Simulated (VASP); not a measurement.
# Mg5Cd (P-6m2) in VASP: further runs, part 2 of 2

VASP 6.6.1.

## Step 5: Single point, r2SCAN

This run uses another cell than the first one, of 22.21 Å³/atom, 1.083 times its volume.

Contents of POSCAR:

```
Mg5Cd
1.0
    3.1225355724      0.0000000000      0.0000000000
   -1.5612672904      2.7041950005      0.0000000000
    0.0000000000      0.0000000000     15.7790786188
Mg Cd
5 1
Direct
    0.6666666667      0.3333333333      0.8349520000
    0.0000000000      0.0000000000      0.6673210000
    0.6666666667      0.3333333333      0.5000000000
    0.0000000000      0.0000000000      0.3326790000
    0.6666666667      0.3333333333      0.1650480000
    0.0000000000      0.0000000000      0.0000000000
```

Contents of INCAR.step1:

```
PREC     = Accurate       # precision mode
ENCUT    = 520            # plane-wave cutoff, eV
ISMEAR   = -1             # smearing method
SIGMA    = 0.1            # smearing width, eV
LREAL    = False          # projectors in reciprocal space
LASPH    = True           # aspherical terms in the spheres
NELM     = 80             # most SCF steps
NBANDS   = 20             # bands
GGA      = PE             # functional
ALGO     = Normal         # electronic algorithm
EDIFF    = 1E-4           # SCF threshold, eV
LWAVE    = True           # write WAVECAR
LCHARG   = False          # write CHGCAR
```

Contents of INCAR.step2:

```
PREC     = Accurate       # precision mode
ENCUT    = 520            # plane-wave cutoff, eV
EDIFF    = 1E-6           # SCF threshold, eV
ISMEAR   = -1             # smearing method
SIGMA    = 0.1            # smearing width, eV
LREAL    = False          # projectors in reciprocal space
LASPH    = True           # aspherical terms in the spheres
NELM     = 80             # most SCF steps
ALGO     = Normal         # electronic algorithm
ISIF     = 2              # what is computed and relaxed
LWAVE    = False          # write WAVECAR
LCHARG   = False          # write CHGCAR
METAGGA  = R2SCAN         # meta-GGA
LMIXTAU  = True         
NBANDS   = 20             # bands
ISTART   = 1
```

Contents of KPOINTS:

```
Automatic mesh
0
Gamma
  8 8 2
```

Launch:

```sh
$ cat potpaw_PBE.64/Mg/POTCAR potpaw_PBE.64/Cd/POTCAR > POTCAR
$ cp INCAR.step1 INCAR
$ mpirun -np 1 vasp_std > vasp.out
$ cp INCAR.step2 INCAR
$ mpirun -np 1 vasp_std > vasp.out
```

Run time: 86 s. Hardware: 1 thread of Intel Xeon 6975P-C (Granite Rapids), shared host; peak memory 0.29 GiB.

It converged, with:

```yaml
Free_energy: -40.9931 eV
Pressure: -0.2 GPa
Largest_force: 0.121 eV/Å
Band_gap_on_the_k_mesh: none (metal or under the smearing width)
```

Forces on the atoms (eV/Å):
```
Mg   0.000  0.000  0.121
Mg   0.000  0.000  0.020
Mg   0.000  0.000  0.000
Mg   0.000  0.000 -0.020
Mg   0.000  0.000 -0.121
Cd   0.000  0.000  0.000
```

Stress tensor (GPa, compression positive):
```
 1.39  0.00  0.00
 0.00  1.39  0.00
 0.00  0.00 -3.32
```

Levels at points of the mesh, in eV from the Fermi level:
```tsv
k point	band 9	band 10	band 11	band 12	band 13	band 14
(0.00, 0.00, 0.00)	-5.22	-5.12	-2.30	-1.60	2.25	2.61
(0.50, 0.00, 0.00)	-1.79	-1.71	-1.61	0.08	0.28	0.35
(0.00, 0.00, 0.50)	-6.20	-3.74	-3.74	0.01	0.24	4.77
(0.50, 0.00, 0.50)	-1.99	-1.38	-1.33	-0.53	-0.18	1.43
```

Caveat: the PAW data sets were made with another functional, which shifts forces and pressure a little.

## Step 6: Single point, r2SCAN

This run uses another cell than the first one, of 22.78 Å³/atom, 1.111 times its volume.

POSCAR, as its differences from that of step 5:

```diff
@@ -2,5 +2,5 @@
 1.0
-    3.1225355724      0.0000000000      0.0000000000
-   -1.5612672904      2.7041950005      0.0000000000
-    0.0000000000      0.0000000000     15.7790786188
+    3.1489990000      0.0000000000      0.0000000000
+   -1.5744990000      2.7271130000      0.0000000000
+    0.0000000000      0.0000000000     15.9128060000
 Mg Cd
```

Contents of INCAR.step1:

```
PREC = Accurate ; ENCUT = 520
ISMEAR = -1 ; SIGMA = 0.1
LREAL = False ; LASPH = True
NELM = 60 ; NBANDS = 20
GGA = PE ; ALGO = Normal
EDIFF = 1E-4 ; LWAVE = True
LCHARG = False
```

Contents of INCAR.step2:

```
PREC = Accurate ; ENCUT = 520
EDIFF = 1E-6 ; ISMEAR = -1
SIGMA = 0.1 ; LREAL = False
LASPH = True ; NELM = 60
ALGO = Normal ; ISIF = 2
LWAVE = False ; LCHARG = False
METAGGA = R2SCAN ; LMIXTAU = True
NBANDS = 20 ; ISTART = 1
```

Contents of KPOINTS:

```
regular mesh
0
Gamma
  8 8 2
```

Potentials or basis: VASP PAW PBE potentials, release 64 (Mg, Cd).

Launch:

```sh
$ cat potpaw_PBE.64/Mg/POTCAR potpaw_PBE.64/Cd/POTCAR > POTCAR
$ cp INCAR.step1 INCAR
$ mpirun -np 1 vasp_std > vasp.out
$ cp INCAR.step2 INCAR
$ mpirun -np 1 vasp_std > vasp.out
```

It took 86 s on 1 thread of Intel Xeon 6975P-C (Granite Rapids), shared host; peak memory 0.29 GiB.

Results (log left out):

```
Free energy            : -40.9783 eV
Pressure               : -1.2 GPa
Largest force          : 0.125 eV/Å
Band gap on the k mesh : none (metal or under the smearing width)
```

Forces on the atoms (eV/Å):
```
Mg   0.000  0.000  0.125
Mg   0.000  0.000  0.018
Mg   0.000  0.000  0.000
Mg   0.000  0.000 -0.018
Mg   0.000  0.000 -0.125
Cd   0.000  0.000  0.000
```

Stress tensor (GPa, compression positive):
```
 0.31  0.00  0.00
 0.00  0.31  0.00
 0.00  0.00 -4.18
```

Levels at points of the mesh, in eV from the Fermi level:
```csv
k point,band 7,band 8,band 9,band 10,band 11,band 12,band 13,band 14,band 15,band 16
"(0.00, 0.00, 0.00)",-7.11,-6.86,-5.15,-5.04,-2.25,-1.60,2.22,2.56,7.41,7.98
"(0.50, 0.00, 0.00)",-2.22,-1.88,-1.76,-1.69,-1.59,0.07,0.27,0.33,0.69,2.69
"(0.00, 0.00, 0.50)",-7.31,-6.30,-6.10,-3.68,-3.67,0.01,0.22,4.70,5.15,10.23
"(0.50, 0.00, 0.50)",-2.17,-2.15,-1.97,-1.35,-1.30,-0.54,-0.20,1.41,1.50,1.60
```

Caveat: the PAW data sets were made with another functional, which shifts forces and pressure a little.

## Step 7: Overview

```csv
cell,gap on the mesh (eV),pressure (GPa),largest force (eV/Å)
"P-6m2, 20.5 Å³/atom",none,3.8,0.10
"P-6m2, 21.07 Å³/atom",none,2.3,0.11
"P-6m2, 21.64 Å³/atom",none,1.0,0.12
"P-6m2, 22.21 Å³/atom",none,-0.2,0.12
"P-6m2, 22.78 Å³/atom",none,-1.2,0.13
```

Alike in all rows: task single point; level r2SCAN; potentials or basis VASP PAW PBE potentials, release 64 (Mg, Cd); no spin polarisation; k mesh 8 × 8 × 2; cutoff (eV) 520; smearing fermi-dirac 0.1 eV.

Every run on the cell as given and a fine mesh finds a metal.

Caveats: the PAW data sets were made with another functional, which shifts forces and pressure a little.

Total energies depend on the potentials used, so only differences within one code and one set of settings carry meaning.
